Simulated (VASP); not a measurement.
# Quasiparticle energies of SnS2 (Berndtite-2T) in VASP, part 3 of 3

How does the gap of SnS2 (Berndtite-2T) change from the starting functional to GW? The cell is of the CdI2 type, one of the forms listed for this formula. The start is a cell from a database of measured crystal structures.

VASP 6.6.1, plane waves and PAW; the level of theory is named at each step.

So far, quasiparticle gap on the mesh (eV): step 4 (G0W0, SOC yes, bands in the sums 408) 2.50. Also gap on the k-mesh (eV): step 3 (empty bands, SOC yes, program vasp ncl, PBE, spin-orbit coupling) 1.71; step 5 (another starting point, PBE) 1.71.

The database entry behind the starting cell differs from later determinations by our own check (c about 0.5 % short), so it need not match the best structure at ambient conditions.

**6. Empty bands, SOC no, program vasp std**

Level of this step: PBE; plane waves and PAW (Sn_d_GW, S_GW) (VASP).

The empty bands are made again, for the run that follows.

Input file INCAR:

```
SYSTEM = SnS2
PREC = Accurate
ENCUT = 300
ISMEAR = 0
SIGMA = 0.01
LREAL = .FALSE.
GGA = PE
NBANDS = 208
ALGO = Exact
NELM = 1
LWAVE = .TRUE.
LCHARG = .FALSE.
LOPTICS = .TRUE.
NEDOS = 1000
CSHIFT = 0.1
```

Input file POSCAR:

```
SnS2
1.0
    3.6390000000      0.0000000000      0.0000000000
   -1.8195000000      3.1514664444      0.0000000000
    0.0000000000      0.0000000000      5.8680000000
Sn S
1 2
Direct
    0.0000000000      0.0000000000      0.0000000000
    0.3333333333      0.6666666667      0.2500000000
    0.6666666667      0.3333333333      0.7500000000
```

Input file KPOINTS:

```
Automatic mesh
0
Gamma
3 3 4
0 0 0
```

The projector-augmented-wave data sets are Sn_d_GW and S_GW (PBE family, release 64).

The run is started by

```console
$ mpirun -np 8 vasp_std
```

The log of the run:

```text
[banner, memory and clock lines left out]
running    8 mpi-ranks, on    1 nodes
[...]
[... a notice as in an earlier step ...]

 LDA part: xc-table for (Slater+PW92), standard interpolation
 found WAVECAR, reading the header
  number of bands has changed, file:    20 present:   208
  trying to continue reading WAVECAR, but it might fail
 POSCAR, INCAR and KPOINTS ok, starting setup
[...]
reading WAVECAR
 random initialization beyond band           20
 the WAVECAR file was read successfully
 initial charge from wavefunction
 entering main loop
       N       E                     dE             d eps       ncg     rms          rms(c)
DIA:   1    -0.127735237037E+02   -0.12774E+02    0.00000E+00     0   0.000E+00
   1 F= -.12773524E+02 E0= -.12773524E+02  d E =-.332904E-51
 writing wavefunctions
 optical routines
 imaginary and real dielectric function
 recalculating local potential from charge density
 direction            1
 direction            2
 direction            3
```

It took 4.4 s on 8 MPI ranks of Intel Xeon 6975P-C (Granite Rapids), shared host; peak memory 1.1 GiB.

OUTCAR, selected parts (step 6):

```text
  Total        2.5962945      2.5962945      0.9050039      0.0000000      0.0000000     -0.0000000
  in kB       61.8129807     61.8129807     21.5464730      0.0000000      0.0000000     -0.0000000
  external PRESSURE =      48.3908115 kB  Pullay stress =       0.0000000 kB

 POSITION                                       TOTAL-FORCE (eV/Angst)
 -----------------------------------------------------------------------------------
      0.00000      0.00000      0.00000        -0.000000      0.000000      0.000000
     -0.00000      2.10098      1.46700         0.000000     -0.000000      0.138449
      1.81950      1.05049      4.40100        -0.000000      0.000000     -0.138449
 -----------------------------------------------------------------------------------
    total drift:                               -0.000000      0.000000      0.000000

  FREE ENERGIE OF THE ION-ELECTRON SYSTEM (eV)
  ---------------------------------------------------
  free  energy   TOTEN  =       -12.7735237037 eV

  energy  without entropy=      -12.7735237037  energy(sigma->0) =      -12.77352370

[... 1 part as in an earlier step ...]

[... 2 further parts left out ...]
[key lines of the parts left out:]
E-fermi :   4.0310
```

WAVECAR now holds 208 bands for 26 electrons.

**7. G0W0, SOC no, bands in the sums 208**

This step: G0W0 on PBE; plane waves and PAW (Sn_d_GW, S_GW) (VASP 6.6.1).

Input file INCAR:

```
SYSTEM = SnS2
PREC = Accurate
ENCUT = 300
ISMEAR = 0
SIGMA = 0.01
LREAL = .FALSE.
GGA = PE
NBANDS = 208
ALGO = EVGW0
NELMGW = 1
ENCUTGW = 120
NOMEGA = 48
PRECFOCK = Fast
NBANDSGW = 24
LWAVE = .FALSE.
LCHARG = .FALSE.
```

POSCAR is that of step 6.

KPOINTS is that of step 6.

The run is started by

```console
$ mpirun -np 8 vasp_std
```

The log of the run:

```text
[banner, memory and clock lines left out]
running    8 mpi-ranks, on    1 nodes
[...]
[... a notice as in an earlier step ...]

 [... a notice as in an earlier step ...]

 LDA part: xc-table for (Slater+PW92), standard interpolation
 found WAVECAR, reading the header
 POSCAR, INCAR and KPOINTS ok, starting setup
[...]
reading WAVECAR
 the WAVECAR file was read successfully
 initial charge from wavefunction
 available memory per node:     24.65 GB, setting MAXMEM to     25245

 The Fermi energy was updated, please check that it is located mid-gap
 values below the HOMO (VB) or above the LUMO (CB) will cause erroneous energies
 E-fermi :   4.7819

 calculate exact exchange contribution
 the WAVEDER file was read successfully
energies w=
    0.000    0.000    0.737    0.000    1.471    0.000    2.199    0.000
    2.919    0.000    3.628    0.000    4.326    0.000    5.012    0.000
    5.685    0.000    6.345    0.000    6.994    0.000    7.632    0.000
[...]
total number of BLAS operations        663.26 Gflops
NQ=   6    0.0000    0.3333    0.2500,
|.........|.........|.........|.........|.........|.........|.........|.........
 performed       2609000 updates of chi_q(r,r)
 total number of BLAS operations        826.97 Gflops
NQ=   7    0.3333    0.3333    0.2500,
|.........|.........|.........|.........|.........|.........|.........|.........
 performed       2991000 updates of chi_q(r,r)
 total number of BLAS operations        954.21 Gflops
NQ=   8    0.0000    0.0000    0.5000,
|.........|.........|.........|.........|.........|.........|.........|.........
 performed       3273000 updates of chi_q(r,r)
 total number of BLAS operations       1057.66 Gflops
NQ=   9    0.3333    0.0000    0.5000,
|.........|.........|.........|.........|.........|.........|.........|.........
 performed       3814000 updates of chi_q(r,r)
 total number of BLAS operations       1231.08 Gflops
NQ=  10    0.3333    0.3333    0.5000,
|.........|.........|.........|.........|.........|.........|.........|.........
 performed       4176000 updates of chi_q(r,r)
 total number of BLAS operations       1344.69 Gflops
 resolving degeneracies of screened two electron integrals

 calculate QP shifts <psi_nk| G(iteration)W_0 |psi_nk>: iteration 1
 entering main loop
```

Wall time 38 s (8 MPI ranks); peak memory 1.5 GiB; 4 min of CPU time.

From OUTCAR (step 7):

```text
 QP shifts <psi_nk| G(iteration)W_0 |psi_nk>: iteration 1
 for sc-GW calculations column KS-energies equals QP-energies in previous step
 and V_xc(KS)=  KS-energies - (<T + V_ion + V_H > + <T+V_H+V_ion>^1  + <V_x>^1)
 k-point   1 :       0.0000    0.0000    0.0000
  band No.  KS-energies  QP-energies   sigma(KS)   V_xc(KS)     V^pw_x(r,r')   Z            occupation Imag(sigma)
    ...
     10       3.2638       2.7194     -14.0653     -13.3304     -16.2828       0.7408       2.0000       0.1082
     11       3.5506       3.0646     -14.0822     -13.4163     -16.2014       0.7298       2.0000       0.1069
     12       3.5506       3.0646     -14.0822     -13.4163     -16.2014       0.7298       2.0000       0.1069
     13       3.9263       3.4395     -14.1337     -13.4817     -15.9344       0.7465       2.0000       0.0849
     14       5.8694       6.1909     -11.8154     -12.2290      -8.1345       0.7775       0.0000      -0.0638
     15       7.5413       7.8101     -10.0660     -10.4071      -5.6962       0.7881       0.0000      -0.1007
     16       9.3211       9.7623     -10.9055     -11.4793      -6.2319       0.7690       0.0000      -0.1481
     17       9.3211       9.7623     -10.9055     -11.4793      -6.2319       0.7690       0.0000      -0.1481
    ...

[... 1 part as in an earlier step ...]

[... 2 further parts left out ...]
[key lines of the parts left out:]
E-fermi :   4.7819
```

Numbers from this step:

```
quasiparticle gap on the mesh                 : 2.506 eV
smallest direct quasiparticle gap on the mesh : 2.751 eV
gap of the starting orbitals on the mesh      : 1.711 eV
```

GW takes the gap from 1.711 to 2.506 eV. That is +2 meV against G0W0 on PBE with spin-orbit coupling. Spin-orbit coupling is left out. The value holds for 208 bands, ENCUTGW = 120 eV and this mesh, and isn't shown to be converged in them.

**8. Summary**

This step: GW series: G0W0 on PBE with spin-orbit coupling, G0W0 on PBE; plane waves and PAW (VASP 6.6.1).

No new run; the numbers come from the runs before.

Cost is wall time times ranks on a shared host, with the step that makes the empty bands. GW runs:

| level | bands | ENCUTGW (eV) | NOMEGA | k mesh | starting gap (eV) | quasiparticle gap (eV) | direct gap (eV) | cost (core minutes) |
| --- | --- | --- | --- | --- | --- | --- | --- | --- |
| G0W0 on PBE with spin-orbit coupling | 408 | 120 | 48 | 3x3x4 | 1.709 | 2.504 | 2.75 | 37.67 |
| G0W0 on PBE | 208 | 120 | 48 | 3x3x4 | 1.711 | 2.506 | 2.751 | 5.65 |

**9. Results**

| Item | Value |
| --- | --- |
| G0W0 on PBE with spin-orbit coupling, 408 bands, ENCUTGW 120 eV, NOMEGA 48, mesh 3×3×4 | 1.709 → 2.504 eV |
| G0W0 on PBE, 208 bands, ENCUTGW 120 eV, NOMEGA 48, mesh 3×3×4 | 1.711 → 2.506 eV |

In words: G0W0 gives a quasiparticle gap of 2.504 eV on the mesh, 0.80 eV over the PBE with spin-orbit coupling gap on the same mesh. On mesh and path the starting valence top lies at Γ, or a path point next to it and level with it, and the conduction bottom at (0.5, 0, 0.318), so the starting gap is indirect. The GW mesh misses an edge: at the starting level the gap along the path is 0.31 eV smaller, and with that offset the quasiparticle gap would be about 2.19 eV. One-shot gaps: 2.504 eV from PBE with spin-orbit coupling and 2.506 eV from PBE. The starting gaps span 0.00 eV and the one-shot gaps 0.00 eV. Bands, response cutoff and mesh weren't tested for convergence. On a mesh this coarse the value is a test of cost more than a converged gap. In Sn_d_GW the d shell is in the valence without all the semicore s and p states of the same shell; those stay frozen in the core, and how far that moves the GW gap wasn't tested here. The given cell is kept, although it stands at +4.8 GPa at PBE and ENCUT = 300 eV, which holds the mismatch of the given cell with this functional and any basis-set error. Not tabulated here, as repeats of values shown or as unfit to read for their mesh, reference level or band range: eps2 curves (empty bands); eps1 curves and static values (empty bands); gaps (empty bands).

[Lines on the potential files, build, host, timing and source positions are cut from VASP's logs without a mark.]

[Logs are printed without paths, hosts, clocks, repeated set-up lines and the standing remarks that a program may print on its own settings, such as how far it seeks lower states.]

[Hosts, paths, dates, database ids (printed as entryN), source tags and the programs' standing remarks are cut or masked in the printed files.]

[Pressures printed for these runs are not shown converged in the cutoff: they can be off by several GPa and have the wrong sign.]

[In band tables of VASP the shares of atoms and orbitals are scaled to a sum of 1 inside the atoms' spheres.]
